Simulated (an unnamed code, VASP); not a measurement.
# Cross-check of SiGe between VASP and the unnamed code, part 2 of 3

Aim: how closely do two programs agree when they are given the same cell, functional and k mesh? The cell is taken from a series of runs on this material, whose earlier steps may have relaxed, scaled, displaced or heated it; both programs get it as it stands.

VASP 6.6.1 and the unnamed code.

So far: Set-up; VASP: zone-centre phonons, PBEsol.

**2. VASP: zone-centre phonons, PBEsol (continued)**

Level of this step: PBEsol; plane waves and PAW (Si, Ge_d) (VASP).

OUTCAR, selected parts (step 2):

```text
ion  position               nearest neighbor table
   1  0.667  0.333  0.875-   4 2.39   4 2.39   4 2.39   3 2.41
   2  0.333  0.667  0.375-   3 2.39   3 2.39   3 2.39   4 2.41
   3  0.667  0.333  0.500-   2 2.39   2 2.39   2 2.39   1 2.41
   4  0.333  0.667  0.000-   1 2.39   1 2.39   1 2.39   2 2.41

  LATTYP: Found a hexagonal cell.
 ALAT       =     3.9003356307
 C/A-ratio  =     1.6522512036

 Subroutine GETGRP returns: Found 12 space group operations
 (whereof  6 operations were pure point group operations)

The static configuration has the point symmetry C_3v.
 The point group associated with its full space group is C_6v.

 Found     76 irreducible k-points:

   k-points           NKPTS =     76   k-points in BZ     NKDIM =     76   number of bands    NBANDS=     24

   dimension x,y,z NGX =    28 NGY =   28 NGZ =   48
   dimension x,y,z NGXF=    56 NGYF=   56 NGZF=   96

   ENCUT  =  500.0 eV  36.75 Ry    6.06 a.u.   7.11  7.11 11.75*2*pi/ulx,y,z

   NELECT =      36.0000    total number of electrons

 k-points in reciprocal lattice and weights: Automatic mesh
   0.00000000  0.00000000  0.00000000       0.001
   0.08333333  0.00000000  0.00000000       0.007
   0.16666667  0.00000000  0.00000000       0.007
   0.25000000  0.00000000  0.00000000       0.007
   0.33333333  0.00000000  0.00000000       0.007
   0.41666667 -0.00000000  0.00000000       0.007
   0.50000000  0.00000000  0.00000000       0.003
   0.08333333  0.08333333  0.00000000       0.007
   0.16666667  0.08333333  0.00000000       0.014
[...]
0.33333333  0.25000000  0.50000000       0.014
   0.33333333  0.33333333  0.50000000       0.002

 average (electrostatic) potential at core
       1 -84.0029       2 -84.0029       3 -73.3832       4 -73.3832

[...]
3.900335631  0.000000288  0.000000000     0.256388181  0.148025811  0.000000000
    -1.950168065  3.377789595  0.000000000    -0.000000022  0.296051583  0.000000000
     0.000000000  0.000000000  6.444334240     0.000000000  0.000000000  0.155175067

 POSITION                                       TOTAL-FORCE (eV/Angst)
 -----------------------------------------------------------------------------------
      1.95017      1.12593      5.63571        -0.000000      0.000000     -0.057467
     -0.00000      2.25186      2.41354         0.000000      0.000000     -0.057467
      1.95017      1.12593      3.22524         0.000000     -0.000000      0.057467
     -0.00000      2.25186      0.00307        -0.000000      0.000000      0.057467
 -----------------------------------------------------------------------------------
    total drift:                               -0.000000     -0.000000      0.001220

 MACROSCOPIC STATIC DIELECTRIC TENSOR (including local field effects in DFT)
 ------------------------------------------------------
          36.414213    -0.000000     0.000000
          -0.000000    36.414213     0.000000
          -0.000000     0.000000    23.563020
 ------------------------------------------------------

 PIEZOELECTRIC TENSOR (including local field effects)  for field in x, y, z        (C/m^2)
          XX          YY          ZZ          XY          YZ          ZX
  --------------------------------------------------------------------------------
  x     0.00000    -0.00000     0.00000     0.00000     0.00000    -0.11668
  y    -0.00000     0.00000    -0.00000     0.00000    -0.11669     0.00000
  z    -0.06206    -0.06206     0.11144     0.00000     0.00000     0.00000

 BORN EFFECTIVE CHARGES (including local field effects) (in |e|, cummulative output)
 ---------------------------------------------------------------------------------
 ion    1
    1     0.10756    -0.00000     0.00000
    2    -0.00000     0.10756    -0.00000
    3    -0.00000    -0.00000     0.10653
 ion    2
    1     0.10756    -0.00000     0.00000
    2    -0.00000     0.10756     0.00000
    3     0.00000     0.00000     0.10653
 ion    3
    1    -0.10756     0.00000    -0.00000
    2     0.00000    -0.10756    -0.00000
    3     0.00000    -0.00000    -0.10653
 ion    4
    1    -0.10756     0.00000     0.00000
    2     0.00000    -0.10756     0.00000
    3    -0.00000     0.00000    -0.10653

 Eigenvectors and eigenvalues of the dynamical matrix
 ----------------------------------------------------

   1 f  =   11.456499 THz    71.983308 2PiTHz  382.147682 cm-1    47.380253 meV
             X         Y         Z           dx          dy          dz
      1.950168  1.125930  5.635711     0.480396   -0.360467   -0.000000
     -0.000000  2.251860  2.413544     0.480396   -0.360467   -0.000000
      1.950168  1.125930  3.225242    -0.298515    0.223992    0.000000
     -0.000000  2.251860  0.003075    -0.298515    0.223992    0.000000

   2 f  =   11.456499 THz    71.983308 2PiTHz  382.147682 cm-1    47.380253 meV
             X         Y         Z           dx          dy          dz
      1.950168  1.125930  5.635711     0.360467    0.480396   -0.000000
     -0.000000  2.251860  2.413544     0.360467    0.480396    0.000000
      1.950168  1.125930  3.225242    -0.223992   -0.298515   -0.000000
     -0.000000  2.251860  0.003075    -0.223992   -0.298515   -0.000000

   3 f  =   11.277811 THz    70.860579 2PiTHz  376.187295 cm-1    46.641259 meV
             X         Y         Z           dx          dy          dz
      1.950168  1.125930  5.635711     0.000000    0.000000    0.600915
     -0.000000  2.251860  2.413544     0.000000   -0.000000    0.600915
      1.950168  1.125930  3.225242    -0.000000    0.000000   -0.372694
     -0.000000  2.251860  0.003075     0.000000   -0.000000   -0.372694

   4 f  =   11.114529 THz    69.834646 2PiTHz  370.740782 cm-1    45.965978 meV
             X         Y         Z           dx          dy          dz
      1.950168  1.125930  5.635711    -0.487019    0.365437    0.000000
     -0.000000  2.251860  2.413544     0.487019   -0.365437   -0.000000
      1.950168  1.125930  3.225242    -0.287582    0.215789    0.000000
     -0.000000  2.251860  0.003075     0.287582   -0.215789    0.000000

   5 f  =   11.114529 THz    69.834646 2PiTHz  370.740782 cm-1    45.965978 meV
             X         Y         Z           dx          dy          dz
      1.950168  1.125930  5.635711    -0.365437   -0.487019    0.000000
     -0.000000  2.251860  2.413544     0.365437    0.487019   -0.000000
      1.950168  1.125930  3.225242    -0.215789   -0.287582   -0.000000
     -0.000000  2.251860  0.003075     0.215789    0.287582   -0.000000

   6 f  =   10.737131 THz    67.463382 2PiTHz  358.152130 cm-1    44.405185 meV
             X         Y         Z           dx          dy          dz
      1.950168  1.125930  5.635711     0.000000    0.000000    0.695755
     -0.000000  2.251860  2.413544    -0.000000   -0.000000   -0.695755
      1.950168  1.125930  3.225242     0.000000    0.000000   -0.126196
     -0.000000  2.251860  0.003075    -0.000000   -0.000000    0.126196

   7 f  =    6.307039 THz    39.628298 2PiTHz  210.380191 cm-1    26.083808 meV
             X         Y         Z           dx          dy          dz
      1.950168  1.125930  5.635711     0.000000    0.000000    0.126196
     -0.000000  2.251860  2.413544    -0.000000   -0.000000   -0.126196
      1.950168  1.125930  3.225242    -0.000000   -0.000000    0.695755
     -0.000000  2.251860  0.003075     0.000000    0.000000   -0.695755

   8 f  =    1.997498 THz    12.550651 2PiTHz   66.629368 cm-1     8.260985 meV
             X         Y         Z           dx          dy          dz
      1.950168  1.125930  5.635711    -0.287616    0.215744   -0.000000
     -0.000000  2.251860  2.413544     0.287616   -0.215744   -0.000000
      1.950168  1.125930  3.225242     0.487076   -0.365361   -0.000000
     -0.000000  2.251860  0.003075    -0.487076    0.365361   -0.000000

   9 f  =    1.997498 THz    12.550651 2PiTHz   66.629368 cm-1     8.260985 meV
             X         Y         Z           dx          dy          dz
      1.950168  1.125930  5.635711     0.215744    0.287616    0.000000
     -0.000000  2.251860  2.413544    -0.215744   -0.287616    0.000000
      1.950168  1.125930  3.225242    -0.365361   -0.487076    0.000000
     -0.000000  2.251860  0.003075     0.365361    0.487076    0.000000

  10 f/i=    0.004398 THz     0.027633 2PiTHz    0.146697 cm-1     0.018188 meV
             X         Y         Z           dx          dy          dz
      1.950168  1.125930  5.635711    -0.370791    0.042401   -0.000000
     -0.000000  2.251860  2.413544    -0.370791    0.042401   -0.000000
      1.950168  1.125930  3.225242    -0.596708    0.068235   -0.000000
     -0.000000  2.251860  0.003075    -0.596708    0.068235   -0.000000

  11 f/i=    0.004398 THz     0.027633 2PiTHz    0.146697 cm-1     0.018188 meV
             X         Y         Z           dx          dy          dz
      1.950168  1.125930  5.635711     0.042401    0.370791   -0.000000
     -0.000000  2.251860  2.413544     0.042401    0.370791   -0.000000
      1.950168  1.125930  3.225242     0.068235    0.596708   -0.000000
     -0.000000  2.251860  0.003075     0.068235    0.596708   -0.000000

  12 f/i=    0.013963 THz     0.087729 2PiTHz    0.465741 cm-1     0.057745 meV
             X         Y         Z           dx          dy          dz
      1.950168  1.125930  5.635711    -0.000000    0.000000    0.372694
     -0.000000  2.251860  2.413544    -0.000000    0.000000    0.372694
      1.950168  1.125930  3.225242    -0.000000    0.000000    0.600915
     -0.000000  2.251860  0.003075    -0.000000    0.000000    0.600915

 MACROSCOPIC STATIC DIELECTRIC TENSOR IONIC CONTRIBUTION
 ------------------------------------------------------
           0.004536    -0.000000     0.000000
          -0.000000     0.004536    -0.000000
           0.000000    -0.000000     0.004596
 ------------------------------------------------------

 ELASTIC MODULI CONTR FROM IONIC RELAXATION (kBar)
 Direction    XX          YY          ZZ          XY          YZ          ZX
 --------------------------------------------------------------------------------
 XX        -374.2237    132.2957    215.3057      0.0000     -0.0000     -0.0000
 YY         132.2957   -374.2237    215.3057      0.0000     -0.0000     -0.0000
 ZZ         215.3057    215.3057   -383.2259     -0.0000     -0.0000      0.0000
 XY           0.0000      0.0000     -0.0000   -253.2597      0.0000      0.0000
 YZ           0.0000     -0.0000     -0.0000      0.0000   -112.8271      0.0000
 ZX          -0.0000      0.0000      0.0000     -0.0000      0.0000   -134.1874
 --------------------------------------------------------------------------------

 PIEZOELECTRIC TENSOR IONIC CONTR  for field in x, y, z        (C/m^2)
          XX          YY          ZZ          XY          YZ          ZX
  --------------------------------------------------------------------------------
  x     0.00000    -0.00000    -0.00000     0.00000    -0.00000     0.02322
  y     0.00000    -0.00000     0.00000    -0.00000     0.02129    -0.00000
  z     0.02219     0.02219    -0.03949    -0.00000    -0.00000     0.00000
```

The gap is under twice the smearing width, so the edge states are partly filled and the run can't tell a small gap from a semimetal.

[end of part 2 of 3]

[Lines on the potential files, build, host, timing and source positions are cut from VASP's logs without a mark.]

[Logs are printed without paths, hosts, clocks, repeated set-up lines and the standing remarks that a program may print on its own settings, such as how far it seeks lower states.]

[Hosts, paths, dates, database ids (printed as entryN), source tags and the programs' standing remarks are cut or masked in the printed files.]

[VASP runs that did not converge can be left out without a line of their own.]
